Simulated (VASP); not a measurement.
# Rb2Te: band edges, masses and strain, part 2 of 3

Aim: the gap of Rb2Te, the masses at its band edges and their response to strain. The start is a computed cell from the Materials Project.

VASP 6.6.1, plane waves and PAW; the level of theory is named at each step.

So far, least gap on mesh and path (eV): step 3 (bands on a dense mesh, LDA) 1.66; step 5 (bands with spin-orbit coupling, LDA, spin-orbit coupling) 1.48.

## (8) Bands on the mesh of the strain series

The unstrained gap is taken on the mesh of the strained cells, so that mesh errors cancel.

INCAR reads:

```
SYSTEM = Rb2Te
PREC = Accurate
ENCUT = 400
EDIFF = 1E-06
NELM = 100
ISMEAR = 0
SIGMA = 0.02
LREAL = .FALSE.
ALGO = Normal
GGA = CA
NBANDS = 25
LORBIT = 11
LWAVE = .FALSE.
LCHARG = .FALSE.
KPAR = 4
ISIF = 2
```

POSCAR reads:

```
Rb2Te
1.0
    0.0000000000      4.2811040000      4.2811040000
    4.2811040000      0.0000000000      4.2811040000
    4.2811040000      4.2811040000      0.0000000000
Rb Te
2 1
Direct
    0.2500000000      0.2500000000      0.2500000000
    0.7500000000      0.7500000000      0.7500000000
    0.0000000000      0.0000000000      0.0000000000
```

KPOINTS reads:

```
Automatic mesh
0
Gamma
6 6 6
0 0 0
```

KPOINTS_OPT reads:

```
Line mode
16
Line-mode
Reciprocal
  0.00000000   0.00000000   0.00000000 GAMMA
  0.50000000   0.00000000   0.50000000 X

  0.50000000   0.00000000   0.50000000 X
  0.50000000   0.25000000   0.75000000 W

  0.50000000   0.25000000   0.75000000 W
  0.37500000   0.37500000   0.75000000 K

  0.37500000   0.37500000   0.75000000 K
  0.00000000   0.00000000   0.00000000 GAMMA

  0.00000000   0.00000000   0.00000000 GAMMA
  0.50000000   0.50000000   0.50000000 L

  0.50000000   0.50000000   0.50000000 L
  0.62500000   0.25000000   0.62500000 U

  0.62500000   0.25000000   0.62500000 U
  0.50000000   0.25000000   0.75000000 W

  0.50000000   0.25000000   0.75000000 W
  0.50000000   0.50000000   0.50000000 L

  0.50000000   0.50000000   0.50000000 L
  0.37500000   0.37500000   0.75000000 K

  0.62500000   0.25000000   0.62500000 U
  0.50000000   0.00000000   0.50000000 X
```

The projector-augmented-wave data sets are Rb_sv and Te (LDA family, release 64).

On the command line:

```bash
$ mpirun -np 4 vasp_std
```

It took 28 s on 4 MPI ranks of Intel Xeon 6975P-C (Granite Rapids), shared host; peak memory 0.89 GiB.

Numbers from this step:

* SCF cycles: 15
* bands: 25
* irreducible k-points: 16
* free energy (TOTEN): -8.916 eV
* Fermi energy: -0.1224 eV
* pressure: -1.233 GPa
* least gap on mesh and path: 1.662 eV
* least direct gap on mesh and path: 1.867 eV

The electronic bands at the labelled points (eV, zero at the valence-band top; v1 is the highest filled band, c1 the lowest empty one):

| point | v4 | v3 | v2 | v1 | c1 | c2 | c3 | c4 |
| --- | --- | --- | --- | --- | --- | --- | --- | --- |
| Γ | -8.60 | -0.21 | -0.21 | -0.21 | 1.66 | 4.24 | 4.24 | 6.20 |
| 0.53 of the way | -8.45 | -0.64 | -0.09 | -0.09 | 3.02 | 3.83 | 4.65 | 4.68 |
| X | -8.36 | -0.80 | 0.00 | 0.00 | 2.84 | 3.77 | 5.18 | 5.42 |
| 0.47 of the way | -8.36 | -0.70 | -0.11 | 0.00 | 2.91 | 3.92 | 4.99 | 5.39 |
| W | -8.36 | -0.42 | -0.42 | -0.01 | 3.01 | 4.38 | 4.38 | 5.26 |
| 0.53 of the way | -8.36 | -0.56 | -0.27 | -0.01 | 3.01 | 4.11 | 4.72 | 5.26 |
| K | -8.36 | -0.60 | -0.22 | -0.02 | 3.02 | 4.02 | 4.97 | 5.27 |
| 0.53 of the way | -8.47 | -0.52 | -0.16 | -0.13 | 2.87 | 4.20 | 4.31 | 5.28 |
| Γ | -8.60 | -0.21 | -0.21 | -0.21 | 1.66 | 4.24 | 4.24 | 6.20 |
| 0.47 of the way | -8.50 | -0.48 | -0.15 | -0.15 | 2.54 | 4.32 | 4.32 | 5.23 |
| L | -8.40 | -0.62 | -0.08 | -0.08 | 3.55 | 3.94 | 4.54 | 4.54 |
| 0.47 of the way | -8.38 | -0.55 | -0.21 | -0.06 | 3.46 | 3.88 | 4.71 | 4.72 |
| U | -8.36 | -0.60 | -0.22 | -0.02 | 3.02 | 4.02 | 4.97 | 5.27 |
| 0.47 of the way | -8.36 | -0.56 | -0.27 | -0.01 | 3.01 | 4.11 | 4.72 | 5.26 |
| W | -8.36 | -0.42 | -0.42 | -0.01 | 3.01 | 4.38 | 4.38 | 5.26 |
| 0.47 of the way | -8.38 | -0.51 | -0.28 | -0.04 | 3.29 | 4.07 | 4.63 | 4.84 |
| L | -8.40 | -0.62 | -0.08 | -0.08 | 3.55 | 3.94 | 4.54 | 4.54 |
| 0.47 of the way | -8.38 | -0.55 | -0.21 | -0.06 | 3.46 | 3.88 | 4.71 | 4.72 |
| K | -8.36 | -0.60 | -0.22 | -0.02 | 3.02 | 4.02 | 4.97 | 5.27 |
| jump to U | -8.36 | -0.60 | -0.22 | -0.02 | 3.02 | 4.02 | 4.97 | 5.27 |
| 0.47 of the way | -8.36 | -0.74 | -0.07 | -0.01 | 2.89 | 3.86 | 5.21 | 5.22 |
| X | -8.36 | -0.80 | 0.00 | 0.00 | 2.84 | 3.77 | 5.18 | 5.42 |

Of the projections kept (Rb, Te), the largest for each band there; the rest of the weight can lie on other orbitals:

| point | v4 | v3 | v2 | v1 | c1 | c2 | c3 | c4 |
| --- | --- | --- | --- | --- | --- | --- | --- | --- |
| Γ | Te 0.99 | Te 0.93 | Te 0.93 | Te 0.93 | Te 0.52 | Rb 0.90 | Rb 0.90 | Rb 0.62 |
| X | Te 0.89 | Te 0.90 | Te 0.91 | Te 0.91 | Rb 0.90 | Rb 0.88 | Rb 1.00 | Te 0.71 |
| W | Te 0.89 | Te 0.90 | Te 0.90 | Te 0.90 | Rb 0.82 | Rb 0.63 | Rb 0.63 | Rb 0.85 |
| K | Te 0.89 | Te 0.90 | Te 0.89 | Te 0.91 | Rb 0.80 | Rb 0.71 | Te 0.56 | Rb 0.86 |
| Γ | Te 0.99 | Te 0.93 | Te 0.93 | Te 0.93 | Te 0.52 | Rb 0.90 | Rb 0.90 | Rb 0.62 |
| L | Te 0.90 | Te 0.87 | Te 0.92 | Te 0.92 | Rb 0.67 | Te 0.62 | Rb 0.87 | Rb 0.87 |

The value for the least gap on mesh and path stays at 1.66 eV, as in step 3 (changed since: k-mesh 6×6×6 and points per path segment 16).

## (9) Strained cell, atoms relaxed, strain hydrostatic -0.5 %

Strain can move atoms inside the cell where symmetry leaves them free, so a relaxation comes before the gap is read.

INCAR: that of step 8 with these lines changed.

```diff
@@ -10,3 +10,3 @@
 GGA = CA
-NBANDS = 25
+NBANDS = 18
 LORBIT = 11
@@ -15,2 +15,5 @@
 KPAR = 4
+IBRION = 2
+NSW = 30
 ISIF = 2
+EDIFFG = -0.003
```

POSCAR reads:

```
Rb2Te
1.0
    0.0000000000      4.2596984800      4.2596984800
    4.2596984800      0.0000000000      4.2596984800
    4.2596984800      4.2596984800      0.0000000000
Rb Te
2 1
Direct
    0.2500000000      0.2500000000      0.2500000000
    0.7500000000      0.7500000000      0.7500000000
    0.0000000000      0.0000000000      0.0000000000
```

KPOINTS is that of step 8.

On the command line:

```bash
$ mpirun -np 4 vasp_std
```

Elapsed: 4.8 s, on 4 MPI ranks; peak memory 0.78 GiB.

The forces vanish from the start, and no atom moves.

This step gave:

- bands: 18
- free energy (TOTEN): -8.932 eV
- Fermi energy: -0.0864 eV
- pressure: -1.092 GPa
- gap on the k-mesh: 1.684 eV
- least direct gap on the k-mesh: 1.904 eV

## (10) Bands of the strained cell, strain hydrostatic -0.5 %

The gap is read at the strained, relaxed geometry.

INCAR: that of step 9 with these lines changed.

```diff
@@ -10,3 +10,3 @@
 GGA = CA
-NBANDS = 18
+NBANDS = 25
 LORBIT = 11
@@ -15,5 +15,2 @@
 KPAR = 4
-IBRION = 2
-NSW = 30
 ISIF = 2
-EDIFFG = -0.003
```

POSCAR is that of step 9.

KPOINTS is that of step 9.

KPOINTS_OPT is that of step 8.

On the command line:

```bash
$ mpirun -np 4 vasp_std
```

Elapsed: 29 s, on 4 MPI ranks; peak memory 0.92 GiB.

Numbers from this step:

```
bands                             : 25
Fermi energy                      : -0.1206 eV
pressure                          : -1.090 GPa
least gap on mesh and path        : 1.684 eV
least direct gap on mesh and path : 1.904 eV
```

The electronic bands at the labelled points (eV, zero at the valence-band top; v1 is the highest filled band, c1 the lowest empty one):

| point | v4 | v3 | v2 | v1 | c1 | c2 | c3 | c4 |
| --- | --- | --- | --- | --- | --- | --- | --- | --- |
| Γ | -8.61 | -0.22 | -0.22 | -0.22 | 1.68 | 4.24 | 4.24 | 6.24 |
| 0.53 of the way | -8.46 | -0.66 | -0.10 | -0.10 | 3.05 | 3.84 | 4.66 | 4.72 |
| X | -8.35 | -0.82 | 0.00 | 0.00 | 2.84 | 3.78 | 5.19 | 5.48 |
| 0.47 of the way | -8.35 | -0.72 | -0.12 | 0.00 | 2.91 | 3.94 | 5.03 | 5.42 |
| W | -8.35 | -0.43 | -0.43 | -0.01 | 3.00 | 4.41 | 4.41 | 5.28 |
| 0.47 of the way | -8.35 | -0.56 | -0.30 | -0.01 | 3.01 | 4.17 | 4.71 | 5.28 |
| K | -8.36 | -0.61 | -0.23 | -0.02 | 3.02 | 4.05 | 5.02 | 5.29 |
| 0.47 of the way | -8.45 | -0.54 | -0.19 | -0.13 | 3.12 | 4.14 | 4.37 | 5.16 |
| Γ | -8.61 | -0.22 | -0.22 | -0.22 | 1.68 | 4.24 | 4.24 | 6.24 |
| 0.47 of the way | -8.51 | -0.49 | -0.16 | -0.16 | 2.57 | 4.33 | 4.33 | 5.26 |
| L | -8.40 | -0.63 | -0.09 | -0.09 | 3.60 | 3.96 | 4.56 | 4.56 |
| 0.47 of the way | -8.38 | -0.56 | -0.22 | -0.06 | 3.46 | 3.93 | 4.73 | 4.75 |
| U | -8.36 | -0.61 | -0.23 | -0.02 | 3.02 | 4.05 | 5.02 | 5.29 |
| 0.53 of the way | -8.35 | -0.56 | -0.30 | -0.01 | 3.01 | 4.17 | 4.71 | 5.28 |
| W | -8.35 | -0.43 | -0.43 | -0.01 | 3.00 | 4.41 | 4.41 | 5.28 |
| 0.47 of the way | -8.37 | -0.52 | -0.29 | -0.05 | 3.29 | 4.11 | 4.66 | 4.86 |
| L | -8.40 | -0.63 | -0.09 | -0.09 | 3.60 | 3.96 | 4.56 | 4.56 |
| 0.53 of the way | -8.38 | -0.55 | -0.24 | -0.06 | 3.38 | 4.00 | 4.75 | 4.78 |
| K | -8.36 | -0.61 | -0.23 | -0.02 | 3.02 | 4.05 | 5.02 | 5.29 |
| jump to U | -8.36 | -0.61 | -0.23 | -0.02 | 3.02 | 4.05 | 5.02 | 5.29 |
| 0.53 of the way | -8.35 | -0.77 | -0.06 | 0.00 | 2.88 | 3.86 | 5.22 | 5.31 |
| X | -8.35 | -0.82 | 0.00 | 0.00 | 2.84 | 3.78 | 5.19 | 5.48 |

Of the projections kept (Rb, Te), the largest for each band there; the rest of the weight can lie on other orbitals:

| point | v4 | v3 | v2 | v1 | c1 | c2 | c3 | c4 |
| --- | --- | --- | --- | --- | --- | --- | --- | --- |
| Γ | Te 0.99 | Te 0.93 | Te 0.93 | Te 0.93 | Te 0.52 | Rb 0.90 | Rb 0.90 | Rb 0.62 |
| X | Te 0.89 | Te 0.90 | Te 0.90 | Te 0.90 | Rb 0.90 | Rb 0.88 | Rb 1.00 | Te 0.71 |
| W | Te 0.88 | Te 0.89 | Te 0.89 | Te 0.90 | Rb 0.82 | Rb 0.64 | Rb 0.64 | Rb 0.85 |
| K | Te 0.88 | Te 0.89 | Te 0.89 | Te 0.91 | Rb 0.80 | Rb 0.71 | Te 0.55 | Rb 0.86 |
| Γ | Te 0.99 | Te 0.93 | Te 0.93 | Te 0.93 | Te 0.52 | Rb 0.90 | Rb 0.90 | Rb 0.62 |
| L | Te 0.89 | Te 0.87 | Te 0.92 | Te 0.92 | Rb 0.67 | Te 0.62 | Rb 0.87 | Rb 0.87 |

For the least gap on mesh and path, step 8 gave 1.66 eV; this run, with strain hydrostatic -0.5 %, gives 1.68 eV.

## (11) Strained cell, atoms relaxed, strain hydrostatic 0.5 %

INCAR: that of step 10 with these lines changed.

```diff
@@ -10,3 +10,3 @@
 GGA = CA
-NBANDS = 25
+NBANDS = 18
 LORBIT = 11
@@ -15,2 +15,5 @@
 KPAR = 4
+IBRION = 2
+NSW = 30
 ISIF = 2
+EDIFFG = -0.003
```

POSCAR reads:

```
Rb2Te
1.0
    0.0000000000      4.3025095200      4.3025095200
    4.3025095200      0.0000000000      4.3025095200
    4.3025095200      4.3025095200      0.0000000000
Rb Te
2 1
Direct
    0.2500000000      0.2500000000      0.2500000000
    0.7500000000      0.7500000000      0.7500000000
    0.0000000000      0.0000000000      0.0000000000
```

KPOINTS is that of step 10.

On the command line:

```bash
$ mpirun -np 4 vasp_std
```

Run time: 5.2 s. Hardware: 4 MPI ranks; peak memory 0.77 GiB.

The forces vanish from the start, and no atom moves.

## (12) Bands of the strained cell, strain hydrostatic 0.5 %

INCAR: that of step 11 with these lines changed.

```diff
@@ -10,3 +10,3 @@
 GGA = CA
-NBANDS = 18
+NBANDS = 25
 LORBIT = 11
@@ -15,5 +15,2 @@
 KPAR = 4
-IBRION = 2
-NSW = 30
 ISIF = 2
-EDIFFG = -0.003
```

POSCAR is that of step 11.

KPOINTS is that of step 11.

KPOINTS_OPT is that of step 10.

On the command line:

```bash
$ mpirun -np 4 vasp_std
```

Wall time 29 s (4 MPI ranks); peak memory 0.94 GiB; 1.8 min of CPU time.

Electronic bands along the path, in eV, zero at the valence-band top; v1 is the highest filled band, c1 the lowest empty one:

| point | v4 | v3 | v2 | v1 | c1 | c2 | c3 | c4 |
| --- | --- | --- | --- | --- | --- | --- | --- | --- |
| Γ | -8.59 | -0.19 | -0.19 | -0.19 | 1.64 | 4.24 | 4.24 | 6.16 |
| 0.47 of the way | -8.47 | -0.57 | -0.10 | -0.10 | 2.78 | 3.86 | 4.56 | 4.90 |
| X | -8.36 | -0.78 | 0.00 | 0.00 | 2.84 | 3.75 | 5.17 | 5.35 |
| 0.53 of the way | -8.36 | -0.66 | -0.14 | -0.01 | 2.93 | 3.94 | 4.88 | 5.41 |
| W | -8.36 | -0.41 | -0.41 | -0.01 | 3.01 | 4.35 | 4.35 | 5.23 |
| 0.47 of the way | -8.36 | -0.53 | -0.28 | -0.01 | 3.02 | 4.11 | 4.64 | 5.24 |
| K | -8.36 | -0.58 | -0.22 | -0.02 | 3.02 | 3.99 | 4.92 | 5.25 |
| 0.47 of the way | -8.44 | -0.52 | -0.17 | -0.11 | 3.05 | 4.11 | 4.36 | 5.07 |
| Γ | -8.59 | -0.19 | -0.19 | -0.19 | 1.64 | 4.24 | 4.24 | 6.16 |
| 0.47 of the way | -8.50 | -0.47 | -0.14 | -0.14 | 2.50 | 4.32 | 4.32 | 5.19 |
| L | -8.40 | -0.61 | -0.07 | -0.07 | 3.51 | 3.92 | 4.53 | 4.53 |
| 0.47 of the way | -8.39 | -0.54 | -0.20 | -0.05 | 3.45 | 3.84 | 4.69 | 4.70 |
| U | -8.36 | -0.58 | -0.22 | -0.02 | 3.02 | 3.99 | 4.92 | 5.25 |
| 0.47 of the way | -8.36 | -0.54 | -0.27 | -0.01 | 3.02 | 4.09 | 4.69 | 5.24 |
| W | -8.36 | -0.41 | -0.41 | -0.01 | 3.01 | 4.35 | 4.35 | 5.23 |
| 0.47 of the way | -8.38 | -0.50 | -0.27 | -0.04 | 3.29 | 4.02 | 4.59 | 4.82 |
| L | -8.40 | -0.61 | -0.07 | -0.07 | 3.51 | 3.92 | 4.53 | 4.53 |
| 0.47 of the way | -8.39 | -0.54 | -0.20 | -0.05 | 3.45 | 3.84 | 4.69 | 4.70 |
| K | -8.36 | -0.58 | -0.22 | -0.02 | 3.02 | 3.99 | 4.92 | 5.25 |
| jump to U | -8.36 | -0.58 | -0.22 | -0.02 | 3.02 | 3.99 | 4.92 | 5.25 |
| 0.47 of the way | -8.36 | -0.72 | -0.07 | -0.01 | 2.89 | 3.84 | 5.16 | 5.20 |
| X | -8.36 | -0.78 | 0.00 | 0.00 | 2.84 | 3.75 | 5.17 | 5.35 |

Of the projections kept (Rb, Te), the largest for each band there; the rest of the weight can lie on other orbitals:

| point | v4 | v3 | v2 | v1 | c1 | c2 | c3 | c4 |
| --- | --- | --- | --- | --- | --- | --- | --- | --- |
| Γ | Te 1.00 | Te 0.93 | Te 0.93 | Te 0.93 | Te 0.52 | Rb 0.91 | Rb 0.91 | Rb 0.62 |
| X | Te 0.90 | Te 0.90 | Te 0.91 | Te 0.91 | Rb 0.90 | Rb 0.88 | Rb 1.00 | Te 0.71 |
| W | Te 0.90 | Te 0.90 | Te 0.90 | Te 0.91 | Rb 0.82 | Rb 0.63 | Rb 0.63 | Rb 0.84 |
| K | Te 0.90 | Te 0.90 | Te 0.89 | Te 0.91 | Rb 0.79 | Rb 0.71 | Te 0.56 | Rb 0.86 |
| Γ | Te 1.00 | Te 0.93 | Te 0.93 | Te 0.93 | Te 0.52 | Rb 0.91 | Rb 0.91 | Rb 0.62 |
| L | Te 0.91 | Te 0.87 | Te 0.92 | Te 0.92 | Rb 0.67 | Te 0.63 | Rb 0.88 | Rb 0.88 |

For the least gap on mesh and path, step 8 gave 1.66 eV; this run, with strain hydrostatic 0.5 %, gives 1.64 eV.

## (13) Strained cell, atoms relaxed, strain along x -0.5 %

INCAR: that of step 12 with these lines changed.

```diff
@@ -10,3 +10,3 @@
 GGA = CA
-NBANDS = 25
+NBANDS = 18
 LORBIT = 11
@@ -15,2 +15,5 @@
 KPAR = 4
+IBRION = 2
+NSW = 30
 ISIF = 2
+EDIFFG = -0.003
```

POSCAR reads:

```
Rb2Te
1.0
    0.0000000000      4.2811040000      4.2811040000
    4.2596984800      0.0000000000      4.2811040000
    4.2596984800      4.2811040000      0.0000000000
Rb Te
2 1
Direct
    0.2500000000      0.2500000000      0.2500000000
    0.7500000000      0.7500000000      0.7500000000
    0.0000000000      0.0000000000      0.0000000000
```

KPOINTS is that of step 12.

On the command line:

```bash
$ mpirun -np 4 vasp_std
```

Elapsed: 7.8 s, on 4 MPI ranks; peak memory 0.84 GiB.

The run keeps the 16 symmetry operations of its start, so it cannot find a distortion of lower symmetry.

The forces vanish from the start, and no atom moves.

## (14) Bands of the strained cell, strain along x -0.5 %

INCAR: that of step 13 with these lines changed.

```diff
@@ -10,3 +10,3 @@
 GGA = CA
-NBANDS = 18
+NBANDS = 25
 LORBIT = 11
@@ -15,5 +15,2 @@
 KPAR = 4
-IBRION = 2
-NSW = 30
 ISIF = 2
-EDIFFG = -0.003
```

POSCAR is that of step 13.

KPOINTS is that of step 13.

KPOINTS_OPT reads:

```
Line mode
16
Line-mode
Reciprocal
  0.00000000   0.00000000   0.00000000 GAMMA
  0.50000000   0.00000000   0.50000000 X

  0.50000000   0.00000000   0.50000000 X
  0.75251888   0.25251888   0.50000000 Y

  0.75251888   0.25251888   0.50000000 Y
  0.75251888   0.37625944   0.37625944 S

  0.75251888   0.37625944   0.37625944 S
  0.00000000   0.00000000   0.00000000 GAMMA

  0.00000000   0.00000000   0.00000000 GAMMA
  0.00000000  -0.50000000  -0.50000000 Z

  0.00000000  -0.50000000  -0.50000000 Z
  0.24748112  -0.37625944  -0.37625944 S1

  0.24748112  -0.37625944  -0.37625944 S1
  0.50000000   0.00000000   0.00000000 N

  0.50000000   0.00000000   0.00000000 N
  0.50000000  -0.25000000   0.25000000 P

  0.50000000  -0.25000000   0.25000000 P
  0.24748112  -0.50000000  -0.25251888 Y1

  0.24748112  -0.50000000  -0.25251888 Y1
  0.00000000  -0.50000000  -0.50000000 Z

  0.50000000   0.00000000   0.50000000 X
  0.50000000  -0.25000000   0.25000000 P
```

On the command line:

```bash
$ mpirun -np 4 vasp_std
```

Run time: 36 s. Hardware: 4 MPI ranks; peak memory 1.1 GiB; 2.4 min of CPU time.

The run ends at a pressure of -1.19 GPa.

## (15) Strained cell, atoms relaxed, strain along x 0.5 %

INCAR: that of step 14 with these lines changed.

```diff
@@ -10,3 +10,3 @@
 GGA = CA
-NBANDS = 25
+NBANDS = 18
 LORBIT = 11
@@ -15,2 +15,5 @@
 KPAR = 4
+IBRION = 2
+NSW = 30
 ISIF = 2
+EDIFFG = -0.003
```

POSCAR reads:

```
Rb2Te
1.0
    0.0000000000      4.2811040000      4.2811040000
    4.3025095200      0.0000000000      4.2811040000
    4.3025095200      4.2811040000      0.0000000000
Rb Te
2 1
Direct
    0.2500000000      0.2500000000      0.2500000000
    0.7500000000      0.7500000000      0.7500000000
    0.0000000000      0.0000000000      0.0000000000
```

KPOINTS is that of step 14.

On the command line:

```bash
$ mpirun -np 4 vasp_std
```

The job ended after 7.4 s (4 MPI ranks; peak memory 0.86 GiB).

The forces vanish from the start, and no atom moves.

## (16) Bands of the strained cell, strain along x 0.5 %

INCAR: that of step 15 with these lines changed.

```diff
@@ -10,3 +10,3 @@
 GGA = CA
-NBANDS = 18
+NBANDS = 25
 LORBIT = 11
@@ -15,5 +15,2 @@
 KPAR = 4
-IBRION = 2
-NSW = 30
 ISIF = 2
-EDIFFG = -0.003
```

POSCAR is that of step 15.

KPOINTS is that of step 15.

KPOINTS_OPT reads:

```
Line mode
16
Line-mode
Reciprocal
  0.00000000   0.00000000   0.00000000 GAMMA
 -0.50000000  -0.50000000   0.00000000 X

 -0.50000000  -0.50000000   0.00000000 X
 -0.74751863  -0.50000000  -0.24751863 Y

 -0.74751863  -0.50000000  -0.24751863 Y
 -0.74751863  -0.37375931  -0.37375931 S

 -0.74751863  -0.37375931  -0.37375931 S
  0.00000000   0.00000000   0.00000000 GAMMA

  0.00000000   0.00000000   0.00000000 GAMMA
  0.00000000   0.50000000   0.50000000 Z

  0.00000000   0.50000000   0.50000000 Z
 -0.25248137   0.37375931   0.37375931 S1

 -0.25248137   0.37375931   0.37375931 S1
 -0.50000000   0.00000000   0.00000000 N

 -0.50000000   0.00000000   0.00000000 N
 -0.50000000  -0.25000000   0.25000000 P

 -0.50000000  -0.25000000   0.25000000 P
 -0.25248137   0.24751863   0.50000000 Y1

 -0.25248137   0.24751863   0.50000000 Y1
  0.00000000   0.50000000   0.50000000 Z

 -0.50000000  -0.50000000   0.00000000 X
 -0.50000000  -0.25000000   0.25000000 P
```

On the command line:

```bash
$ mpirun -np 4 vasp_std
```

Wall time 37 s (4 MPI ranks); peak memory 1 GiB.

The run ends at a pressure of -1.28 GPa.

## (17) Deformation of the gap

This step: gap under strain, LDA; plane waves and PAW (VASP 6.6.1).

The slopes are differences of the gaps above.

Derived from the runs above.

Linear strain along the axis, or along all three; slopes differ where strain splits an edge or moves it to another point. Gap under strain:

| strain | gap at -0.5 % (eV) | gap unstrained (eV) | gap at +0.5 % (eV) | slope under compression (eV per unit strain) | slope under tension (eV per unit strain) |
| --- | --- | --- | --- | --- | --- |
| hydrostatic | 1.684 | 1.662 | 1.639 | -4.52 | -4.5 |
| along x | 1.666 | 1.662 | 1.65 | -0.8 | -2.26 |

## (18) Orbitals for bands with HSE06

This step: PBE; plane waves and PAW (Rb_sv, Te) (VASP 6.6.1).

The hybrid starts from PBE orbitals, which saves many expensive cycles.

INCAR reads:

```
SYSTEM = Rb2Te
PREC = Accurate
ENCUT = 400
EDIFF = 1E-05
NELM = 100
ISMEAR = 0
SIGMA = 0.02
LREAL = .FALSE.
ALGO = Normal
GGA = PE
NBANDS = 18
LORBIT = 11
LWAVE = .TRUE.
LCHARG = .FALSE.
KPAR = 4
```

POSCAR reads:

```
Rb2Te
1.0
    0.0000000000      4.2811040000      4.2811040000
    4.2811040000      0.0000000000      4.2811040000
    4.2811040000      4.2811040000      0.0000000000
Rb Te
2 1
Direct
    0.2500000000      0.2500000000      0.2500000000
    0.7500000000      0.7500000000      0.7500000000
    0.0000000000      0.0000000000      0.0000000000
```

KPOINTS reads:

```
Automatic mesh
0
Gamma
4 4 4
0 0 0
```

On the command line:

```bash
$ mpirun -np 4 vasp_std
```

The job ended after 4.2 s (4 MPI ranks; peak memory 0.91 GiB; 15 s of CPU time).

(Part 2 of 3 ends here.)

[Lines on the potential files, build, host, timing and source positions are cut from VASP's logs without a mark.]

[Logs are printed without paths, hosts, clocks, repeated set-up lines and the standing remarks that a program may print on its own settings, such as how far it seeks lower states.]

[Hosts, paths, dates, database ids (printed as entryN), source tags and the programs' standing remarks are cut or masked in the printed files.]

[In band tables of VASP the shares of atoms and orbitals are scaled to a sum of 1 inside the atoms' spheres.]
